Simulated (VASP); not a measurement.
# Sb2AsS2 (C2/m) in VASP: single point with PBE0

Aim: the single point of Sb2AsS2 with PBE0.

Everything below comes from runs of VASP 6.6.1. Logs are shortened: lines on timing, memory, paths and dates and some standing lists are left out, and cuts for length are marked.

### 1 The cell of the first run

Symmetry: C2/m, No. 12, monoclinic system. Conventional cell: a = 11.103 Å, b = 3.961 Å, c = 12.794 Å, α = 90.00°, β = 114.81°, γ = 90.00°. Within 3.3 Å of Sb (site symmetry m) lie 1 S at 2.49 Å and 2 As at 2.70 Å. Sb (site symmetry m) has 5 S at 2.44 to 2.82 Å within 3.2 Å. Within 3.2 Å of As (site symmetry m) lie 1 As at 2.44 Å and 2 Sb at 2.70 Å. Within 3.3 Å of S (site symmetry m) lie 3 Sb at 2.49 to 2.73 Å. Within 3.2 Å of S (site symmetry m) lie 3 Sb at 2.44 to 2.82 Å.

### 2 Single point, PBE0

Contents of POSCAR:

```
Sb2AsS2
1.0
    5.5509987700     -1.9803993800     -0.0550309500
    5.5509987700      1.9803993800     -0.0550309500
   -5.6179568600      0.0000000000     11.6687088900
Sb As S
4 2 4
Direct
    0.9531008900      0.9531008900      0.1688692800
    0.0468991100      0.0468991100      0.8311307200
    0.8051271200      0.8051271200      0.3988704600
    0.1948728800      0.1948728800      0.6011295400
    0.3977580300      0.3977580300      0.0130317900
    0.6022419700      0.6022419700      0.9869682100
    0.2013112100      0.2013112100      0.2386861700
    0.7986887900      0.7986887900      0.7613138300
    0.6031124100      0.6031124100      0.4284182000
    0.3968875900      0.3968875900      0.5715818000
```

Contents of INCAR.step1:

```
SYSTEM = Sb2AsS2
PREC = Accurate
ENCUT = 520
EDIFF = 1E-5
ISMEAR = -1
SIGMA = 0.02
LREAL = .False.
LASPH = .True.
NELM = 100
ALGO = Normal
ISIF = 2
LWAVE = .True.
LCHARG = .False.
NBANDS = 38
GGA = PE
KPAR = 4
```

Contents of INCAR.step2:

```
SYSTEM = Sb2AsS2
PREC = Accurate
ENCUT = 520
EDIFF = 1E-6
ISMEAR = -1
SIGMA = 0.02
LREAL = .False.
LASPH = .True.
NELM = 100
ALGO = Normal
ISIF = 2
LWAVE = .False.
LCHARG = .False.
GGA = PE
LHFCALC = .True.
AEXX = 0.25
PRECFOCK = Fast
NBANDS = 38
ISTART = 1
KPAR = 4
```

Contents of KPOINTS:

```
Automatic mesh
0
Gamma
  4 4 2
  0 0 0
```

Potentials or basis: VASP PAW PBE potentials, release 64 (Sb, As, S).

Launch:

```bash
> cat potpaw_PBE.64/Sb/POTCAR potpaw_PBE.64/As/POTCAR potpaw_PBE.64/S/POTCAR > POTCAR
> cp INCAR.step1 INCAR
> mpirun -np 4 vasp_std > vasp.out
> cp INCAR.step2 INCAR
> mpirun -np 4 vasp_std > vasp.out
```

OUTCAR:

```text
SYSTEM = Sb2AsS2
   PREC = Accurate
   ENCUT = 520
   EDIFF = 1E-6
   ISMEAR = -1
   LREAL = .False.
   LASPH = .True.
   NELM = 100
   ISIF = 2
   GGA = PE
   LHFCALC = .True.
   AEXX = 0.25
   PRECFOCK = Fast
   ISTART = 1

 ion  position               nearest neighbor table
   1  0.953  0.953  0.169-   7 2.49   5 2.70   5 2.70
   2  0.047  0.047  0.831-   8 2.49   6 2.70   6 2.70
   3  0.805  0.805  0.399-   9 2.44   7 2.73   7 2.73  10 2.82  10 2.82
   4  0.195  0.195  0.601-  10 2.44   8 2.73   8 2.73   9 2.82   9 2.82
   5  0.398  0.398  0.013-   6 2.44   1 2.70   1 2.70
   6  0.602  0.602  0.987-   5 2.44   2 2.70   2 2.70
   7  0.201  0.201  0.239-   1 2.49   3 2.73   3 2.73
   8  0.799  0.799  0.761-   2 2.49   4 2.73   4 2.73
   9  0.603  0.603  0.428-   3 2.44   4 2.82   4 2.82
  10  0.397  0.397  0.572-   4 2.44   3 2.82   3 2.82

  Warning from LATTYP: Got some problem with cell dimensions!
  Tried to take original basis but could not verify dimensions!
  LATTYP: Found a base centered monoclinic cell.
 ALAT       =    11.1025430871
 B/A-ratio  =     0.3567469839
 C/A-ratio  =     1.1523154654
 COS(beta)  =    -0.4196765868

  Lattice vectors:

 A1 = (  -5.5509987700,   1.9803993800,   0.0550309500)
 A2 = (  -5.5509987700,  -1.9803993800,   0.0550309500)
 A3 = (   5.4840406800,   0.0000000000,  11.5586469900)

Analysis of symmetry for initial positions (statically):
=====================================================================
 Subroutine PRICEL returns:
 Original cell was already a primitive cell.

 Routine SETGRP: Setting up the symmetry group for a
 base centered monoclinic supercell.

 Subroutine GETGRP returns: Found  4 space group operations
 (whereof  4 operations were pure point group operations)
 out of a pool of  4 trial point group operations.

The static configuration has the point symmetry C_2h.

Analysis of symmetry for dynamics (positions and initial velocities):
=====================================================================
 Subroutine PRICEL returns:
 Original cell was already a primitive cell.

 Routine SETGRP: Setting up the symmetry group for a
 base centered monoclinic supercell.

 Subroutine GETGRP returns: Found  4 space group operations
 (whereof  4 operations were pure point group operations)
 out of a pool of  4 trial point group operations.

The dynamic configuration has the point symmetry C_2h.

 Subroutine INISYM returns: Found  4 space group operations
 (whereof  4 operations are pure point group operations),
 and found     1 'primitive' translations

----------------------------------------------------------------------------------------

                                     Primitive cell

  volume of cell :     255.3282

  direct lattice vectors                    reciprocal lattice vectors
     5.550998770 -1.980399380 -0.055030950     0.090505865 -0.252474327  0.043574491
     5.550998770  1.980399380 -0.055030950     0.090505865  0.252474327  0.043574491
    -5.617956860  0.000000000 11.668708890     0.000853672  0.000000000  0.086110289

  length of vectors
     5.893945831  5.893945831 12.950683628     0.271722898  0.271722898  0.086114520

  position of ions in fractional coordinates (direct lattice)
     0.953100890  0.953100890  0.168869280
     0.046899110  0.046899110  0.831130720
     0.805127120  0.805127120  0.398870460
     0.194872880  0.194872880  0.601129540
     0.397758030  0.397758030  0.013031790
     0.602241970  0.602241970  0.986968210
     0.201311210  0.201311210  0.238686170
     0.798688790  0.798688790  0.761313830
     0.603112410  0.603112410  0.428418200
     0.396887590  0.396887590  0.571581800

  ion indices of the primitive-cell ions
   primitive index   ion index
                 1           1
                 2           2
                 3           3
                 4           4
                 5           5
                 6           6
                 7           7
                 8           8
                 9           9
                10          10

----------------------------------------------------------------------------------------

 KPOINTS: Automatic mesh

Automatic generation of k-mesh.
 Grid dimensions read from file:
 generate k-points for:    4    4    2

 Generating k-lattice:

  Cartesian coordinates                     Fractional coordinates (reciprocal lattice)
     0.022626466 -0.063118582  0.010893623     0.250000000  0.000000000  0.000000000
     0.022626466  0.063118582  0.010893623     0.000000000  0.250000000  0.000000000
     0.000426836  0.000000000  0.043055144    -0.000000000 -0.000000000  0.500000000

  Length of vectors
     0.067930725  0.067930725  0.043057260

  Shift w.r.t. Gamma in fractional coordinates (k-lattice)
     0.000000000  0.000000000  0.000000000

 Subroutine IBZKPT returns following result:
 ===========================================

 Found     14 irreducible k-points:

 Following reciprocal coordinates:
            Coordinates               Weight
  0.000000  0.000000  0.000000      1.000000
  0.250000  0.000000  0.000000      4.000000
  0.500000  0.000000  0.000000      2.000000
  0.250000  0.250000  0.000000      2.000000
  0.500000  0.250000  0.000000      4.000000
 -0.250000  0.250000  0.000000      2.000000
  0.500000  0.500000  0.000000      1.000000
  0.000000  0.000000  0.500000      1.000000
  0.250000  0.000000  0.500000      4.000000
  0.500000  0.000000  0.500000      2.000000
  0.250000  0.250000  0.500000      2.000000
  0.500000  0.250000  0.500000      4.000000
 -0.250000  0.250000  0.500000      2.000000
  0.500000  0.500000  0.500000      1.000000
   k-points           NKPTS =     14   k-points in BZ     NKDIM =     32   number of bands    NBANDS=     38
   number of dos      NEDOS =    301   number of ions     NIONS =     10
   total plane-waves  NPLWV = 221184
   dimension x,y,z NGX =    48 NGY =   48 NGZ =   96
   dimension x,y,z NGXF=    96 NGYF=   96 NGZF=  192
   ions per type =               4   2   4
   NGX,Y,Z   is equivalent  to a cutoff of  13.54, 13.54, 12.32 a.u.
   NGXF,Y,Z  is equivalent  to a cutoff of  27.08, 27.08, 24.65 a.u.
 SYSTEM =  Sb2AsS2
   PREC   = accura    normal or accurate (medium, high low for compatibility)
   ISTART =      1    job   : 0-new  1-cont  2-samecut
   ICHARG =      0    charge: 1-file 2-atom 10-const
   ISPIN  =      1    spin polarized calculation?
   LNONCOLLINEAR =      F non collinear calculations
   LSORBIT =      F    spin-orbit coupling
   LASPH  =      T    aspherical Exc in radial PAW
   ENCUT  =  520.0 eV  38.22 Ry    6.18 a.u.  10.96 10.96 24.08*2*pi/ulx,y,z
   NELM   =    100;   NELMIN=  2; NELMDL=  0     # of ELM steps
   EDIFF  = 0.1E-05   stopping-criterion for ELM
   LREAL  =      F    real-space projection
   EDIFFG = 0.1E-04   stopping-criterion for IOM
   NSW    =      0    number of steps for IOM
   IBRION =     -1    ionic relax: 0-MD 1-quasi-New 2-CG
   NFREE  =      0    steps in history (QN), initial steepest desc. (CG)
   ISIF   =      2    stress and relaxation
   ISYM   =      3    0-nonsym 1-usesym 2-fastsym
   POTIM  = 0.5000    time-step for ionic-motion
   TEBEG  =    0.0;   TEEND  =   0.0 temperature during run
   PSTRESS=    0.0 pullay stress
   NELECT =      54.0000    total number of electrons
   NUPDOWN=      -1.0000    fix difference up-down
   EMIN   =  10.00;   EMAX   =-10.00  energy-range for DOS
   EFERMI =   0.00;   METHOD = LEGACY
   ISMEAR =    -1;   SIGMA  =   0.02  broadening in eV -4-tet -1-fermi 0-gaus
   EFERMI_NEDOS =   21; number of points for ismear=-14 and -15
   IALGO  =     38    algorithm
   IMIX   =      1    mixing-type and parameters
     AMIX     =   0.40;   BMIX     =  1.00
     AMIX_MAG =   1.60;   BMIX_MAG =  1.00
  volume/ion in A,a.u.               =      25.53       172.30
  Fermi-wavevector in a.u.,A,eV,Ry     =   0.975378  1.843198 12.944080  0.951363
  Thomas-Fermi vector in A             =   2.105913
   LORBIT       =      0    0 simple, 1 ext, 2 COOP (PROOUT), +10 PAW based schemes
   GGA     = PE    functional components
   LHFCALC =     T    Hartree Fock is set to
   PRECFOCK=fast      Normal, Fast or Accurate (Low or Medium for compatibility)
   ENCUT4O =  -1.0   cutoff for four orbital integrals eV
   NKREDX  =     1    reduce k-point grid by
   NKREDY  =     1    reduce k-point grid by
   NKREDZ  =     1    reduce k-point grid by
   AEXX    =    0.2500 exact exchange contribution
   HFSCREEN=    0.0000 screening length (either q_TF or 0.3 A-1)
   HFSCREENC=   0.0000 screening length for correlation (either q_TF or 0.3 A-1)
   ENCUTFOCK=  -1.0 apply spherical cutoff to Coloumb kernel
   IVDW    =     0    specifies the selected vdW correction
   LEPSILON=     F    determine dielectric tensor
   LRPA    =     F    only Hartree local field effects (RPA)
 non-spin polarized calculation
  energy-cutoff  :      520.00
  volume of cell :      255.33
 maximum number of plane-waves:      6926
 NGX is ok and might be reduce to    48
  NGX = 24; NGY = 24; NGZ = 54

 number of electron      53.9999999 magnetization

 Free energy of the ion-electron system (eV)
  ---------------------------------------------------
  ext. energy  EPLUGINS =         0.00000000
  ---------------------------------------------------
  free energy    TOTEN  =       -59.43875959 eV

  energy without entropy =      -59.43875959  energy(sigma->0) =      -59.43875959

 E-fermi :   5.2415     XC(G=0):  -7.4345

 val. band max:        4.8325680075   @ k =   0.5000   0.5000   0.0000
 cond. band min:       6.2445606858   @ k =   0.5000   0.5000   0.5000
 fundamental gap:      1.4119926783
 Fermi energy:         5.2414580473

 k-point     1 :       0.0000    0.0000    0.0000
  band No.  band energies     occupation
      1     -11.5660      2.00000
      2     -10.5414      2.00000
      3     -10.2596      2.00000
      4      -9.0590      2.00000
      5      -8.9341      2.00000
      6      -7.1726      2.00000
[... 30 lines left out ...]
     37      10.0958      0.00000
     38      10.3321      0.00000
[... 531 lines left out ...]
     37       9.1560      0.00000
     38       9.1886      0.00000

------------------------ aborting loop because EDIFF is reached ----------------------------------------

  FORCE on cell =-STRESS in cart. coord.  units (eV):
  Direction    XX          YY          ZZ          XY          YZ          ZX
  --------------------------------------------------------------------------------------
  -------------------------------------------------------------------------------------
  Total       -2.9077460     -2.2551577     -2.6950309      0.0000000      0.0000000     -0.0647520
  in kB      -18.2460219    -14.1510491    -16.9112406      0.0000000      0.0000000     -0.4063167
  external PRESSURE =     -16.4361039 kB  Pullay stress =       0.0000000 kB

 VOLUME and BASIS-vectors are now :
 -----------------------------------------------------------------------------
  energy-cutoff  :      520.00
  volume of cell :      255.33
      direct lattice vectors                 reciprocal lattice vectors
     5.550998770 -1.980399380 -0.055030950     0.090505865 -0.252474327  0.043574491
     5.550998770  1.980399380 -0.055030950     0.090505865  0.252474327  0.043574491
    -5.617956860  0.000000000 11.668708890     0.000853672  0.000000000  0.086110289

 POSITION                                       TOTAL-FORCE (eV/Angst)
 -----------------------------------------------------------------------------------
      9.63262      0.00000      1.86559         0.237754      0.000000     -0.091140
     -4.14858      0.00000      9.69306        -0.237754      0.000000      0.091140
      6.69768      0.00000      4.56569        -0.287462      0.000000     -0.027932
     -1.21364      0.00000      6.99296         0.287462      0.000000      0.027932
      4.34270      0.00000      0.10829         0.009083      0.000000      0.124606
      1.14134      0.00000     11.45036        -0.009083      0.000000     -0.124606
      0.89403      0.00000      2.76300        -0.170742      0.000000      0.096774
      4.59001      0.00000      8.79564         0.170742      0.000000     -0.096774
      4.28892      0.00000      4.93271         0.239660      0.000000      0.067943
      1.19512      0.00000      6.62594        -0.239660      0.000000     -0.067943
 -----------------------------------------------------------------------------------
    total drift:                               -0.000000     -0.000000      0.000000

  FREE ENERGIE OF THE ION-ELECTRON SYSTEM (eV)
  ---------------------------------------------------
  free  energy   TOTEN  =       -59.4387595931 eV

  energy  without entropy=      -59.4387595931  energy(sigma->0) =      -59.43875959
```

Run time: 75 min. Hardware: 4 MPI ranks of Intel Xeon Platinum 8259CL at 2.50GHz (Skylake/Cascade Lake), shared host; peak memory 0.66 GiB.

Results:

```yaml
Free_energy: -59.4388 eV
Pressure: -1.6 GPa
Largest_force: 0.289 eV/Å
Band_gap_on_the_k_mesh: 1.41 eV (least direct gap 1.60 eV)
```

Forces on the atoms (eV/Å):
```
Sb   0.238  0.000 -0.091
Sb  -0.238  0.000  0.091
Sb  -0.287  0.000 -0.028
Sb   0.287  0.000  0.028
As   0.009  0.000  0.125
As  -0.009  0.000 -0.125
S   -0.171  0.000  0.097
S    0.171  0.000 -0.097
S    0.240  0.000  0.068
S   -0.240  0.000 -0.068
```

Levels at points of the mesh, in eV from the valence-band top:
| k point | band 25 | band 26 | band 27 | band 28 | band 29 | band 30 |
| --- | --- | --- | --- | --- | --- | --- |
| (0.00, 0.00, 0.00) | -1.74 | -0.99 | -0.71 | 1.99 | 2.44 | 3.17 |
| (0.50, 0.00, 0.00) | -1.79 | -1.53 | -1.22 | 2.61 | 2.83 | 3.15 |
| (0.50, 0.50, 0.00) | -1.03 | -0.72 | 0.00 | 1.60 | 1.65 | 1.90 |
| (0.00, 0.00, 0.50) | -1.66 | -1.22 | -0.64 | 2.52 | 2.56 | 2.85 |
| (0.50, 0.00, 0.50) | -1.86 | -1.60 | -1.31 | 2.73 | 2.93 | 2.96 |
| (0.50, 0.50, 0.50) | -1.40 | -1.04 | -0.44 | 1.41 | 2.35 | 2.45 |

Caveat: the k points lie up to 0.43 Å⁻¹ apart; the PAW data sets were made with another functional, which shifts forces and pressure a little; spin-orbit coupling is left out, which moves the levels of the heavy elements. A k mesh can miss the band edges.
